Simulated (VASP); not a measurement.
# LaP (Fm-3m) in VASP: notebook

Runs on LaP. Level: PBEsol. Tasks: single point.

All numbers are computed with VASP 6.6.1; they aren't measurements. Logs are shortened: lines on timing, memory, paths and dates and some standing lists are left out, and cuts for length are marked.

**1. The cell of the first run**

The structure is cubic, space group Fm-3m (No. 225). The conventional cell has a = 5.550 Å, b = 5.550 Å, c = 5.550 Å, α = 90.00°, β = 90.00°, γ = 90.00°. La (site symmetry m-3m) has 6 P at 2.77 Å within 3.7 Å. Within 3.7 Å of P (site symmetry m-3m) lie 6 La at 2.77 Å.

**2. Single point, PBEsol (21.37 Å³/atom)**

Input file INCAR:

```
  PREC = Accurate
  ENCUT = 520
  EDIFF = 1E-6
  ISMEAR = 0
  SIGMA = 0.05
  LREAL = False
  LASPH = True
  NELM = 60
  ALGO = Normal
  ISIF = 2
  LWAVE = False
  LCHARG = True
  GGA = PS
  LELF = True
  LVHAR = True
  NBANDS = 15
```

Input file KPOINTS:

```
regular mesh
0
Gamma
  10 10 10
```

Input file POSCAR:

```
LaP
1.0
    0.0000000000      2.7749605638      2.7749605638
    2.7749605638      0.0000000000      2.7749605638
    2.7749605638      2.7749605638      0.0000000000
La P
1 1
Direct
    0.0000000000      0.0000000000      0.0000000000
    0.5000000000      0.5000000000      0.5000000000
```

Potentials or basis: VASP PAW PBE potentials, release 64 (La, P).

Run with:

```
$ cat potpaw_PBE.64/La/POTCAR potpaw_PBE.64/P/POTCAR > POTCAR
$ mpirun -np 1 vasp_std > vasp.out
```

OUTCAR:

```text
PREC = Accurate
   ENCUT = 520
   EDIFF = 1E-6
   ISMEAR = 0
   LREAL = False
   LASPH = True
   NELM = 60
   ISIF = 2
   GGA = PS

 ion  position               nearest neighbor table
   1  0.000  0.000  0.000-   2 2.77   2 2.77   2 2.77   2 2.77   2 2.77   2 2.77
   2  0.500  0.500  0.500-   1 2.77   1 2.77   1 2.77   1 2.77   1 2.77   1 2.77

  LATTYP: Found a face centered cubic cell.
 ALAT       =     5.5499211276

  Lattice vectors:

 A1 = (   0.0000000000,   2.7749605638,   2.7749605638)
 A2 = (   2.7749605638,   0.0000000000,   2.7749605638)
 A3 = (   2.7749605638,   2.7749605638,   0.0000000000)

Analysis of symmetry for initial positions (statically):
=====================================================================
 Subroutine PRICEL returns:
 Original cell was already a primitive cell.

 Routine SETGRP: Setting up the symmetry group for a
 face centered cubic supercell.

 Subroutine GETGRP returns: Found 48 space group operations
 (whereof 48 operations were pure point group operations)
 out of a pool of 48 trial point group operations.

The static configuration has the point symmetry O_h .

Analysis of symmetry for dynamics (positions and initial velocities):
=====================================================================
 Subroutine PRICEL returns:
 Original cell was already a primitive cell.

 Routine SETGRP: Setting up the symmetry group for a
 face centered cubic supercell.

 Subroutine GETGRP returns: Found 48 space group operations
 (whereof 48 operations were pure point group operations)
 out of a pool of 48 trial point group operations.

The dynamic configuration has the point symmetry O_h .

 Subroutine INISYM returns: Found 48 space group operations
 (whereof 48 operations are pure point group operations),
 and found     1 'primitive' translations

----------------------------------------------------------------------------------------

                                     Primitive cell

  volume of cell :      42.7366

  direct lattice vectors                    reciprocal lattice vectors
     0.000000000  2.774960564  2.774960564    -0.180182741  0.180182741  0.180182741
     2.774960564  0.000000000  2.774960564     0.180182741 -0.180182741  0.180182741
     2.774960564  2.774960564  0.000000000     0.180182741  0.180182741 -0.180182741

  length of vectors
     3.924386864  3.924386864  3.924386864     0.312085662  0.312085662  0.312085662

  position of ions in fractional coordinates (direct lattice)
     0.000000000  0.000000000  0.000000000
     0.500000000  0.500000000  0.500000000

  ion indices of the primitive-cell ions
   primitive index   ion index
                 1           1
                 2           2

----------------------------------------------------------------------------------------

 KPOINTS: regular mesh

Automatic generation of k-mesh.
 Grid dimensions read from file:
 generate k-points for:   10   10   10

 Generating k-lattice:

  Cartesian coordinates                     Fractional coordinates (reciprocal lattice)
    -0.018018274  0.018018274  0.018018274     0.100000000  0.000000000  0.000000000
     0.018018274 -0.018018274  0.018018274     0.000000000  0.100000000  0.000000000
     0.018018274  0.018018274 -0.018018274     0.000000000  0.000000000  0.100000000

  Length of vectors
     0.031208566  0.031208566  0.031208566

  Shift w.r.t. Gamma in fractional coordinates (k-lattice)
     0.000000000  0.000000000  0.000000000

 Subroutine IBZKPT returns following result:
 ===========================================

 Found     47 irreducible k-points:

 Following reciprocal coordinates:
            Coordinates               Weight
  0.000000  0.000000  0.000000      1.000000
  0.100000  0.000000  0.000000      8.000000
  0.200000  0.000000  0.000000      8.000000
  0.300000  0.000000  0.000000      8.000000
  0.400000  0.000000  0.000000      8.000000
  0.500000  0.000000  0.000000      4.000000
[... 16 lines left out ...]
  0.300000  0.300000  0.000000      6.000000
  0.400000  0.300000  0.000000     24.000000
 [... further k-points ...]
   k-points           NKPTS =     47   k-points in BZ     NKDIM =     47   number of bands    NBANDS=     15
   number of dos      NEDOS =    301   number of ions     NIONS =      2
   total plane-waves  NPLWV =  27000
   dimension x,y,z NGX =    30 NGY =   30 NGZ =   30
   dimension x,y,z NGXF=    60 NGYF=   60 NGZF=   60
   ions per type =               1   1
   NGX,Y,Z   is equivalent  to a cutoff of  12.71, 12.71, 12.71 a.u.
   NGXF,Y,Z  is equivalent  to a cutoff of  25.42, 25.42, 25.42 a.u.
 SYSTEM =  unknown system
   PREC   = accura    normal or accurate (medium, high low for compatibility)
   ISTART =      0    job   : 0-new  1-cont  2-samecut
   ICHARG =      2    charge: 1-file 2-atom 10-const
   ISPIN  =      1    spin polarized calculation?
   LNONCOLLINEAR =      F non collinear calculations
   LSORBIT =      F    spin-orbit coupling
   LASPH  =      T    aspherical Exc in radial PAW
   ENCUT  =  520.0 eV  38.22 Ry    6.18 a.u.   7.30  7.30  7.30*2*pi/ulx,y,z
   NELM   =     60;   NELMIN=  2; NELMDL= -5     # of ELM steps
   EDIFF  = 0.1E-05   stopping-criterion for ELM
   LREAL  =      F    real-space projection
   EDIFFG = 0.1E-04   stopping-criterion for IOM
   NSW    =      0    number of steps for IOM
   IBRION =     -1    ionic relax: 0-MD 1-quasi-New 2-CG
   NFREE  =      0    steps in history (QN), initial steepest desc. (CG)
   ISIF   =      2    stress and relaxation
   ISYM   =      2    0-nonsym 1-usesym 2-fastsym
   POTIM  = 0.5000    time-step for ionic-motion
   TEBEG  =    0.0;   TEEND  =   0.0 temperature during run
   PSTRESS=    0.0 pullay stress
   NELECT =      16.0000    total number of electrons
   NUPDOWN=      -1.0000    fix difference up-down
   EMIN   =  10.00;   EMAX   =-10.00  energy-range for DOS
   EFERMI =   0.00;   METHOD = LEGACY
   ISMEAR =     0;   SIGMA  =   0.05  broadening in eV -4-tet -1-fermi 0-gaus
   EFERMI_NEDOS =   21; number of points for ismear=-14 and -15
   IALGO  =     38    algorithm
   IMIX   =      4    mixing-type and parameters
     AMIX     =   0.40;   BMIX     =  1.00
     AMIX_MAG =   1.60;   BMIX_MAG =  1.00
  volume/ion in A,a.u.               =      21.37       144.20
  Fermi-wavevector in a.u.,A,eV,Ry     =   1.179908  2.229702 18.941786  1.392182
  Thomas-Fermi vector in A             =   2.316210
   LORBIT       =      0    0 simple, 1 ext, 2 COOP (PROOUT), +10 PAW based schemes
   GGA     = PS    functional components
   LHFCALC =     F    Hartree Fock is set to
   AEXX    =    0.0000 exact exchange contribution
   IVDW    =     0    specifies the selected vdW correction
   LEPSILON=     F    determine dielectric tensor
   LRPA    =     F    only Hartree local field effects (RPA)
 non-spin polarized calculation
 Gauss-broadening in eV      SIGMA  =   0.05
  energy-cutoff  :      520.00
  volume of cell :       42.74
 maximum number of plane-waves:      1179
 NGX is ok and might be reduce to    30
   NGX = 15   NGY = 15   NGZ = 15

 number of electron      16.0000001 magnetization

 Free energy of the ion-electron system (eV)
  ---------------------------------------------------
  ext. energy  EPLUGINS =         0.00000000
  ---------------------------------------------------
  free energy    TOTEN  =       -13.49064015 eV

  energy without entropy =      -13.49023298  energy(sigma->0) =      -13.49043656

 E-fermi :   9.0139     XC(G=0): -10.9410

 val. band max:        8.8284826560   @ k =   0.1000   0.1000   0.0000
 cond. band min:       9.0144567260   @ k =   0.0000   0.0000   0.0000
 fundamental gap:      0.1859740700
 Fermi energy:         9.0139256723

 k-point     1 :       0.0000    0.0000    0.0000
  band No.  band energies     occupation
      1     -22.0276      2.00000
      2      -5.4654      2.00000
      3      -5.4654      2.00000
      4      -5.4654      2.00000
      5      -0.7476      2.00000
      6       9.0145      0.98802
      7       9.0145      0.98802
      8       9.0145      0.98801
      9      10.4610      0.00000
     10      10.4610      0.00000
     11      10.4610      0.00000
     12      11.6770      0.00000
     13      11.6770      0.00000
     14      12.2380      0.00000
     15      13.4078      0.00000

 k-point     2 :       0.1000    0.0000    0.0000
  band No.  band energies     occupation
      1     -22.0124      2.00000
      2      -5.6860      2.00000
      3      -5.4763      2.00000
      4      -5.4763      2.00000
      5      -0.4637      2.00000
      6       8.4558      2.00000
      7       8.5688      2.00000
      8       8.5688      2.00000
      9      10.5337      0.00000
     10      10.6658      0.00000
     11      10.6658      0.00000
     12      12.1034      0.00000
     13      12.1034      0.00000
     14      12.4898      0.00000
     15      13.4129      0.00000

 k-point     3 :       0.2000    0.0000    0.0000
  band No.  band energies     occupation
      1     -21.9723      2.00000
      2      -6.1813      2.00000
      3      -5.5045      2.00000
      4      -5.5045      2.00000
      5       0.2132      2.00000
      6       7.3893      2.00000
      7       7.8059      2.00000
      8       7.8059      2.00000
      9      10.6886      0.00000
     10      11.1721      0.00000
     11      11.1721      0.00000
     12      12.7033      0.00000
     13      12.7033      0.00000
     14      12.9053      0.00000
     15      13.4162      0.00000

 k-point     4 :       0.3000    0.0000    0.0000
  band No.  band energies     occupation
      1     -21.9218      2.00000
      2      -6.6911      2.00000
      3      -5.5387      2.00000
      4      -5.5387      2.00000
      5       0.9975      2.00000
      6       6.3339      2.00000
      7       7.1595      2.00000
      8       7.1595      2.00000
      9      11.0623      0.00000
     10      11.8364      0.00000
     11      11.8364      0.00000
     12      12.9901      0.00000
     13      12.9901      0.00000
     14      13.1745      0.00000
     15      13.4239      0.00000
[... 307 lines left out ...]
 k-point    22 :      -0.2000    0.2000    0.0000
  band No.  band energies     occupation
      1     -21.9049      2.00000
      2      -6.6008      2.00000
      3      -5.8476      2.00000
      4      -5.5152      2.00000
      5       0.9692      2.00000
      6       6.1153      2.00000
      7       6.9381      2.00000
      8       8.0228      2.00000
      9      11.2002      0.00000
     10      11.4305      0.00000
     11      12.5039      0.00000
     12      12.6051      0.00000
     13      13.0888      0.00000
     14      13.1827      0.00000
     15      13.3781      0.00000

 k-point    23 :       0.3000    0.3000    0.0000
  band No.  band energies     occupation
      1     -21.8889      2.00000
      2      -6.4547      2.00000
      3      -5.7866      2.00000
      4      -5.7866      2.00000
      5       0.1546      2.00000
      6       6.8009      2.00000
      7       8.5769      2.00000
      8       8.8067      2.00000
      9       8.8067      2.00000
     10      12.3729      0.00000
     11      12.7257      0.00000
     12      12.7257      0.00000
     13      12.8565      0.00000
     14      13.1549      0.00000
     15      13.4078      0.00000

 k-point    24 :       0.4000    0.3000    0.0000
  band No.  band energies     occupation
      1     -21.8569      2.00000
      2      -6.5984      2.00000
      3      -5.8866      2.00000
      4      -5.8334      2.00000
      5       0.0663      2.00000
      6       7.2423      2.00000
      7       8.1011      2.00000
      8       8.6012      2.00000
      9       9.1704      0.00001
     10      12.6687      0.00000
     11      12.8200      0.00000
     12      12.8935      0.00000
     13      12.9456      0.00000
     14      13.2336      0.00000
     15      13.3758      0.00000

 [... further k-points ...]

------------------------ aborting loop because EDIFF is reached ----------------------------------------

  FORCE on cell =-STRESS in cart. coord.  units (eV):
  Direction    XX          YY          ZZ          XY          YZ          ZX
  --------------------------------------------------------------------------------------
  -------------------------------------------------------------------------------------
  Total        7.0534800      7.0534800      7.0534800      0.0000000      0.0000000      0.0000000
  in kB      264.4317364    264.4317364    264.4317364      0.0000000      0.0000000      0.0000000
  external PRESSURE =     264.4317364 kB  Pullay stress =       0.0000000 kB

 VOLUME and BASIS-vectors are now :
 -----------------------------------------------------------------------------
  energy-cutoff  :      520.00
  volume of cell :       42.74
      direct lattice vectors                 reciprocal lattice vectors
     0.000000000  2.774960564  2.774960564    -0.180182741  0.180182741  0.180182741
     2.774960564  0.000000000  2.774960564     0.180182741 -0.180182741  0.180182741
     2.774960564  2.774960564  0.000000000     0.180182741  0.180182741 -0.180182741

 POSITION                                       TOTAL-FORCE (eV/Angst)
 -----------------------------------------------------------------------------------
      0.00000      0.00000      0.00000         0.000000      0.000000      0.000000
      2.77496      2.77496      2.77496         0.000000     -0.000000     -0.000000
 -----------------------------------------------------------------------------------
    total drift:                               -0.000000      0.000000      0.000000

  FREE ENERGIE OF THE ION-ELECTRON SYSTEM (eV)
  ---------------------------------------------------
  free  energy   TOTEN  =       -13.4906401460 eV

  energy  without entropy=      -13.4902329783  energy(sigma->0) =      -13.49043656
```

It took 41 s on 1 thread of Intel Xeon Platinum 8259CL at 2.50GHz (Skylake/Cascade Lake), shared host; peak memory 0.2 GiB.

What came out:

| Item | Value |
| --- | --- |
| Free energy | -13.4906 eV |
| Pressure | 26.4 GPa |
| Band gap on the k mesh | zero (bands 8 and 9 overlap by 0.33 eV) |

Caveat: the cell stands under pressure; semilocal functionals underestimate gaps, and a narrow one can read as zero; the PAW data sets were made with another functional, which shifts forces and pressure a little; spin-orbit coupling is left out, which moves the levels of the heavy elements.

(Continued in part 2 of 3.)

The gap in the log of VASP goes by the Fermi energy; the results here count the filled bands.